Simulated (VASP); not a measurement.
# A VASP study of GaS (PBEsol + D3(BJ)): structure first, properties next, part 7 of 7

How well does PBEsol + D3(BJ) reproduce what experiment finds for GaS? The cell is relaxed first, and properties follow on it. The start is a cell from a database of measured crystal structures.

VASP 6.6.1, plane waves and PAW; the level of theory is named at each step.

Still holding for the runs below: Spin-orbit coupling is off here; it would split degenerate levels.

So far, least gap on mesh and path (eV): step 5 (band structure (PBEsol + D3(BJ)), PBEsol with D3(BJ)) 1.28; step 9 (band structure (PBEsol + D3(BJ) + SOC)) 1.28; step 11 (band structure (HSE06)) 2.11.

## 12. Band structure (TB-mBJ)

This step: TB-mBJ; plane waves and PAW (Ga_d, S) (VASP 6.6.1).

The mesh alone shows little of the dispersion and can miss band extrema, so KPOINTS_OPT adds a path through the symmetry points after the self-consistent cycle. TB-mBJ is a local potential fitted to gaps: it costs far less than a hybrid but gives no energy.

Contents of INCAR:

```
SYSTEM = GaS
PREC = Accurate
ENCUT = 400
EDIFF = 1E-06
NELM = 150
ISMEAR = 0
SIGMA = 0.05
LREAL = .FALSE.
ALGO = Normal
METAGGA = MBJ
LASPH = .TRUE.
NBANDS = 59
LORBIT = 11
LWAVE = .FALSE.
LCHARG = .FALSE.
KPAR = 4
```

Contents of POSCAR:

```
GaS
1.0
    3.5318761398      0.0000000000      0.0000000000
   -1.7659380699      3.0586944601      0.0000000000
    0.0000000000      0.0000000000     14.9942721555
Ga S
4 4
Direct
    0.3333333333      0.6666666667      0.1694662633
    0.6666666667      0.3333333333      0.6694662633
    0.3333333333      0.6666666667      0.3305337367
    0.6666666667      0.3333333333      0.8305337367
    0.3333333333      0.6666666667      0.5967427434
    0.6666666667      0.3333333333      0.0967427434
    0.3333333333      0.6666666667      0.9032572566
    0.6666666667      0.3333333333      0.4032572566
```

Contents of KPOINTS:

```
Automatic mesh
0
Gamma
6 6 2
0 0 0
```

Contents of KPOINTS_OPT:

```
Line mode
12
Line-mode
Reciprocal
  0.00000000   0.00000000   0.00000000 GAMMA
  0.50000000   0.00000000   0.00000000 M

  0.50000000   0.00000000   0.00000000 M
  0.33333333   0.33333333   0.00000000 K

  0.33333333   0.33333333   0.00000000 K
  0.00000000   0.00000000   0.00000000 GAMMA

  0.00000000   0.00000000   0.00000000 GAMMA
  0.00000000   0.00000000   0.50000000 A

  0.00000000   0.00000000   0.50000000 A
  0.50000000   0.00000000   0.50000000 L

  0.50000000   0.00000000   0.50000000 L
  0.33333333   0.33333333   0.50000000 H

  0.33333333   0.33333333   0.50000000 H
  0.00000000   0.00000000   0.50000000 A

  0.50000000   0.00000000   0.50000000 L
  0.50000000   0.00000000   0.00000000 M

  0.33333333   0.33333333   0.00000000 K
  0.33333333   0.33333333   0.50000000 H
```

Potentials, in the order of the species: Ga_d and S (PBE family, release 64).

Command:

```
$ mpirun -np 4 vasp_std
```

Log:

```text
[banner, memory and clock lines left out]
running    4 mpi-ranks, on    1 nodes
 distrk:  each k-point on    1 cores,    4 groups
 distr:  one band on    1 cores,    1 groups

 POSCAR found type information on POSCAR GaS
 POSCAR found :  2 types and       8 ions
 [... a notice as in an earlier step ...]

 LDA part: xc-table for (None), standard interpolation
 POSCAR, INCAR and KPOINTS ok, starting setup
 FFT: planning ... GRIDC
 FFT: planning ... GRID_SOFT
 FFT: planning ... GRID
 WAVECAR not read
 entering main loop
       N       E                     dE             d eps       ncg     rms          rms(c)
DAV:   1     0.124094604124E+04    0.12409E+04   -0.27184E+04  1861   0.165E+03
DAV:   2     0.659292380132E+03   -0.58165E+03   -0.53095E+03  1764   0.470E+02
DAV:   3     0.544842119878E+03   -0.11445E+03   -0.11056E+03  1976   0.148E+02
DAV:   4     0.537217888124E+03   -0.76242E+01   -0.75438E+01  2077   0.399E+01
DAV:   5     0.536933457426E+03   -0.28443E+00   -0.28394E+00  2200   0.762E+00    0.268E+01
DAV:   6     0.540420406686E+03    0.34869E+01   -0.17145E+01  2526   0.604E+01    0.157E+01
DAV:   7     0.541303263330E+03    0.88286E+00   -0.49575E+00  2263   0.196E+01    0.245E+01
DAV:   8     0.541803866930E+03    0.50060E+00   -0.81071E-01  2096   0.533E+00    0.253E+01
DAV:   9     0.541476834964E+03   -0.32703E+00   -0.29123E-01  1956   0.204E+00    0.271E+01
DAV:  10     0.543798227375E+03    0.23214E+01   -0.13843E+00  2146   0.184E+01    0.388E+00
DAV:  11     0.543941948479E+03    0.14372E+00   -0.11340E+00  1809   0.619E+00    0.606E+00
DAV:  12     0.544648991397E+03    0.70704E+00   -0.28710E-01  1891   0.304E+00    0.448E+00
DAV:  13     0.544649151687E+03    0.16029E-03   -0.10928E-01  2162   0.307E+00    0.231E+00
DAV:  14     0.544556421375E+03   -0.92730E-01   -0.64937E-02  1822   0.895E-01    0.204E+00
DAV:  15     0.544681171364E+03    0.12475E+00   -0.10730E-02  1880   0.622E-01    0.137E+00
DAV:  16     0.544441025211E+03   -0.24015E+00   -0.24218E-02  1875   0.104E+00    0.148E+00
DAV:  17     0.544424684557E+03   -0.16341E-01   -0.21064E-02  1984   0.611E-01    0.679E-01
DAV:  18     0.544343060516E+03   -0.81624E-01   -0.67153E-03  2114   0.271E-01    0.688E-01
DAV:  19     0.544381369015E+03    0.38308E-01   -0.97069E-04  2216   0.235E-01    0.399E-01
DAV:  20     0.544377125514E+03   -0.42435E-02   -0.48553E-03  2170   0.516E-01    0.363E-01
DAV:  21     0.544359966437E+03   -0.17159E-01   -0.26611E-03  1811   0.232E-01    0.318E-01
DAV:  22     0.544379665795E+03    0.19699E-01   -0.38426E-04  1881   0.155E-01    0.221E-01
DAV:  23     0.544384698449E+03    0.50327E-02   -0.14903E-04  1876   0.104E-01    0.161E-01
DAV:  24     0.544389682598E+03    0.49841E-02   -0.12039E-04  1916   0.372E-02    0.164E-01
DAV:  25     0.544389640310E+03   -0.42289E-04   -0.23919E-05  1838   0.221E-02    0.126E-01
DAV:  26     0.544391011645E+03    0.13713E-02   -0.76496E-05  2085   0.649E-02    0.545E-02
DAV:  27     0.544390766910E+03   -0.24474E-03   -0.83116E-05  1832   0.249E-02    0.489E-02
DAV:  28     0.544390928230E+03    0.16132E-03   -0.51998E-06  1516   0.937E-03    0.450E-02
DAV:  29     0.544390404815E+03   -0.52341E-03   -0.46146E-06  1551   0.116E-02    0.486E-02
DAV:  30     0.544391295432E+03    0.89062E-03   -0.10661E-05  1636   0.138E-02    0.233E-02
[...]
DAV:  38     0.544390206303E+03   -0.27865E-03   -0.14149E-07  1132   0.347E-03    0.253E-03
DAV:  39     0.544390079679E+03   -0.12662E-03   -0.11327E-07   893   0.156E-03    0.204E-03
DAV:  40     0.544389937953E+03   -0.14173E-03   -0.30045E-08   880   0.129E-03    0.140E-03
DAV:  41     0.544389838662E+03   -0.99291E-04   -0.27866E-08   874   0.691E-04    0.122E-03
DAV:  42     0.544389559572E+03   -0.27909E-03   -0.15848E-08   880   0.608E-04    0.145E-03
DAV:  43     0.544389314002E+03   -0.24557E-03   -0.13409E-08   871   0.803E-04    0.256E-03
DAV:  44     0.544389233868E+03   -0.80134E-04   -0.13756E-08   871   0.634E-04    0.165E-03
DAV:  45     0.544389174431E+03   -0.59438E-04   -0.75994E-09   868   0.407E-04    0.906E-04
DAV:  46     0.544389175519E+03    0.10880E-05   -0.34896E-09   862   0.348E-04    0.485E-04
DAV:  47     0.544389165572E+03   -0.99470E-05   -0.16019E-09   862   0.243E-04    0.323E-04
DAV:  48     0.544389162200E+03   -0.33716E-05   -0.49783E-10   862   0.166E-04    0.790E-05
DAV:  49     0.544389161265E+03   -0.93567E-06   -0.30587E-10   862   0.145E-04
   1 F= 0.54438916E+03 E0= 0.54438916E+03  d E =-.524251E-14
 Start KPOINTS_OPT (optional k-point list driver)
k-point batch [1-14\108]
       N       E                     dE             ncg
DAV:   1     0.409324950219E+04   -0.12776E+05     1918
DAV:   2    -0.451332572898E+04   -0.86066E+04     1708
DAV:   3    -0.616344450412E+04   -0.16501E+04     2021
DAV:   4    -0.626700838547E+04   -0.10356E+03     2016
DAV:   5    -0.627059684519E+04   -0.35885E+01     2112
DAV:   6    -0.627076266329E+04   -0.16582E+00     2362
DAV:   7    -0.627076505842E+04   -0.23951E-02     2208
DAV:   8    -0.627076509722E+04   -0.38794E-04     2359
DAV:   9    -0.627076509755E+04   -0.33234E-06     1504
[...]
k-point batch [99-108\108]
       N       E                     dE             ncg
DAV:   1     0.120624843063E+05   -0.22568E+05     1412
DAV:   2     0.610366618278E+04   -0.59588E+04     1212
DAV:   3     0.499518115375E+04   -0.11085E+04     1400
DAV:   4     0.493028531845E+04   -0.64896E+02     1447
DAV:   5     0.492790660460E+04   -0.23787E+01     1536
DAV:   6     0.492776909235E+04   -0.13751E+00     1724
DAV:   7     0.492776799548E+04   -0.10969E-02     1568
DAV:   8     0.492776797131E+04   -0.24171E-04     1687
DAV:   9     0.492776797114E+04   -0.17115E-06     1032
```

The job ended after 2.1 min (4 MPI ranks of Intel Xeon 6975P-C (Granite Rapids), shared host; peak memory 1.3 GiB).

OUTCAR, selected parts (step 12):

```text
   NELECT =      76.0000    total number of electrons

 E-fermi :   4.9675

 k-point     1 :       0.0000    0.0000    0.0000
  band No.  band energies     occupation
    ...
     34       3.0234      2.00000
     35       3.1176      2.00000
     36       3.1177      2.00000
     37       3.1769      2.00000
     38       4.7173      2.00000
     39       7.6547      0.00000
     40       8.2203      0.00000
     41       8.6334      0.00000
     42       8.9607      0.00000
     43      10.0375      0.00000
    ...

  Total     -405.5029476   -405.5029476   -415.1787831      0.0000000      0.0000000      0.0000000
  in kB    -4010.8613311  -4010.8613312  -4106.5657757      0.0000000      0.0000000      0.0000000
  external PRESSURE =   -4042.7628127 kB  Pullay stress =       0.0000000 kB

 POSITION                                       TOTAL-FORCE (eV/Angst)
 -----------------------------------------------------------------------------------
     -0.00000      2.03913      2.54102         0.000000     -0.000000      2.768134
      1.76594      1.01956     10.03816         0.000000      0.000000      2.768134
     -0.00000      2.03913      4.95611        -0.000000     -0.000000     -2.768134
      1.76594      1.01956     12.45325         0.000000      0.000000     -2.768134
     -0.00000      2.03913      8.94772         0.000000     -0.000000      0.914536
      1.76594      1.01956      1.45059         0.000000     -0.000000      0.914536
     -0.00000      2.03913     13.54369         0.000000     -0.000000     -0.914536
      1.76594      1.01956      6.04655         0.000000     -0.000000     -0.914536
 -----------------------------------------------------------------------------------
    total drift:                               -0.000000      0.000000     -0.000000

  FREE ENERGIE OF THE ION-ELECTRON SYSTEM (eV)
  ---------------------------------------------------
  free  energy   TOTEN  =       544.3891612646 eV

  energy  without entropy=      544.3891612646  energy(sigma->0) =      544.38916126

[... 9 parts as in an earlier step ...]

[... 8 further parts left out ...]
```

This functional is a potential without an energy, so its energies, forces and stress mean nothing and are not read.

Numbers from this step:

```yaml
scf_cycles: 49
bands: 59
irreducible_k_points: 14
fermi_energy: 4.968 eV
least_gap_on_mesh_and_path: 2.011 eV
least_direct_gap_on_mesh_and_path: 2.937 eV
```

The electronic bands at the labelled points (eV, zero at the valence-band top; v1 is the highest filled band, c1 the lowest empty one):

```
          point     v4     v3     v2     v1    c1    c2    c3    c4
              Γ  -1.60  -1.60  -1.54   0.00  2.94  3.50  3.92  4.24
0.45 of the way  -2.29  -2.13  -1.13  -0.52  3.22  3.62  3.89  4.01
              M  -2.72  -2.41  -2.26  -1.65  2.01  2.61  2.69  3.40
0.45 of the way  -2.87  -2.33  -2.24  -1.65  2.54  2.66  3.38  4.09
              K  -2.50  -2.50  -1.98  -1.98  2.13  2.67  4.22  4.22
0.45 of the way  -2.96  -2.25  -1.07  -1.02  3.29  3.56  4.06  4.41
              Γ  -1.60  -1.60  -1.54   0.00  2.94  3.50  3.92  4.24
0.55 of the way  -1.61  -1.61  -1.20  -0.24  3.08  3.44  3.96  4.17
              A  -1.63  -1.63  -0.69  -0.69  3.29  3.29  4.05  4.05
0.55 of the way  -2.35  -2.35  -0.90  -0.90  3.02  3.02  3.77  3.77
              L  -2.65  -2.65  -1.94  -1.94  2.29  2.29  3.04  3.04
0.55 of the way  -2.54  -2.54  -1.88  -1.88  2.60  2.60  3.77  3.77
              H  -2.71  -2.71  -1.86  -1.86  2.37  2.37  3.95  3.95
0.55 of the way  -2.63  -2.63  -0.82  -0.82  3.67  3.67  4.27  4.27
              A  -1.63  -1.63  -0.69  -0.69  3.29  3.29  4.05  4.05
      jump to L  -2.65  -2.65  -1.94  -1.94  2.29  2.29  3.04  3.04
0.45 of the way  -2.74  -2.49  -2.15  -1.75  2.10  2.49  2.81  3.27
              M  -2.72  -2.41  -2.26  -1.65  2.01  2.61  2.69  3.40
      jump to K  -2.50  -2.50  -1.98  -1.98  2.13  2.67  4.22  4.22
0.45 of the way  -2.59  -2.59  -1.92  -1.92  2.18  2.59  4.07  4.07
              H  -2.71  -2.71  -1.86  -1.86  2.37  2.37  3.95  3.95
```

Of the projections kept (Ga, S), the largest for each band there; the rest of the weight can lie on other orbitals:

```
point      v4      v3       v2       v1       c1       c2       c3       c4
    Γ  S 0.84  S 0.84   S 0.64   S 0.74  Ga 0.54  Ga 0.51  Ga 0.67  Ga 0.68
    M  S 0.79  S 0.87  Ga 0.57  Ga 0.52  Ga 0.56  Ga 0.53  Ga 0.75  Ga 0.69
    K  S 0.88  S 0.88  Ga 0.64  Ga 0.64  Ga 0.62  Ga 0.53  Ga 0.68  Ga 0.68
    Γ  S 0.84  S 0.84   S 0.64   S 0.74  Ga 0.54  Ga 0.51  Ga 0.67  Ga 0.68
    A  S 0.84  S 0.84   S 0.70   S 0.70  Ga 0.51  Ga 0.51  Ga 0.68  Ga 0.68
    L  S 0.85  S 0.85  Ga 0.54  Ga 0.54  Ga 0.55  Ga 0.55  Ga 0.71  Ga 0.71
```

The gap moves by +0.73 eV against PBEsol with D3(BJ).

## 13. Summary of results

* relaxed volume: 20.25 Å³/atom
* relaxed conventional cell a, b, c: 3.532, 3.532, 14.994 Å; angles 90.0, 90.0, 120.0°
* space group after relaxing, within 0.02 Å: P6_3/mmc (No. 194)
* band gap: 1.28 eV, indirect (least direct gap of that run 1.75 eV)
* gap among the points of the DOS mesh alone, an upper bound: 1.29 eV
* highest zone-centre mode: 369 cm⁻¹
* strongest peak of ε2, mean over directions: 4.94 eV
* ε1 at zero frequency, no local fields, mean: 8.00
* band gap (PBEsol + D3(BJ) + SOC): 1.28 eV, indirect (least direct gap of that run 1.76 eV)
* band gap (HSE06): 2.11 eV, indirect (least direct gap of that run 2.92 eV)
* band gap (TB-mBJ): 2.01 eV, indirect (least direct gap of that run 2.94 eV)

**Reading.** With PBEsol + D3(BJ), GaS relaxes to 20.25 Å³/atom in space group P6_3/mmc (held by the symmetry of the run) and has an indirect gap of 1.28 eV (2.11 eV with HSE06). Against the listed cell the volume lies -6.1 % (a -1.5 %, c -3.3 %). Vibrations at Γ (PBEsol + D3(BJ)): The highest mode in this list at Γ, 368.6 cm⁻¹, has its largest share on Ga (52 % of the kinetic energy). Band structure (PBEsol + D3(BJ) + SOC): The path shows an indirect gap of 1.28 eV (valence top at Γ, conduction bottom at M). The least direct gap is 1.76 eV. Band structure (HSE06): The path shows an indirect gap of 2.11 eV (valence top at Γ, conduction bottom at M). The least direct gap is 2.92 eV. Band structure (TB-mBJ): The path shows an indirect gap of 2.01 eV (valence top at Γ, conduction bottom at M). The least direct gap is 2.94 eV. The other levels ran on the cell relaxed with PBEsol + D3(BJ), and without spin-orbit coupling unless named. The gaps belong to a cell whose volume lies -6.1 % from the listed one, and gaps move with volume, which bears on their distance from experiment. LASPH was switched on together with spin-orbit coupling, so shifts put down to the coupling hold both changes. Semilocal functionals usually underestimate gaps. Modes at Γ alone can't show that the crystal is stable at other wave vectors, and the LO-TO splitting is not included. No search among competing phases was made, and a listed structure need not be the one stable at ambient conditions. All values are for a static lattice at zero temperature.

Computed beside measured:

| quantity | measured | PBEsol with D3(BJ) | PBEsol with D3(BJ), spin-orbit coupling | HSE06 | TB-mBJ |
| --- | --- | --- | --- | --- | --- |
| band gap (least gap) (eV) | 2.58 | 1.28 (-1.30 eV) | 1.28 (-1.30 eV) | 2.11 (-0.47 eV) | 2.01 (-0.57 eV) |

Cost of the run behind each value, in core time: PBEsol with D3(BJ) 4.1 min, PBEsol with D3(BJ), spin-orbit coupling 21 min, HSE06 2.5 h, TB-mBJ 8.3 min.

Measured values from pmc:11054839 (2024).

**Verdict.** For the band gap, of the levels listed nearest comes HSE06 (-0.47 eV, a clear miss) and farthest PBEsol with D3(BJ), spin-orbit coupling (-1.30 eV, a clear miss). An optical gap can lie under the band gap by the exciton's binding. Zero-point and thermal motion shift the measured gap.

[Lines on the potential files, build, host, timing and source positions are cut from VASP's logs without a mark.]

[Logs are printed without paths, hosts, clocks, repeated set-up lines and the standing remarks that a program may print on its own settings, such as how far it seeks lower states.]

[Hosts, paths, dates, database ids (printed as entryN), source tags and the programs' standing remarks are cut or masked in the printed files.]

[A measured line is paired with the nearest computed mode of its activity, which favours agreement.]

[In band tables of VASP the shares of atoms and orbitals are scaled to a sum of 1 inside the atoms' spheres.]
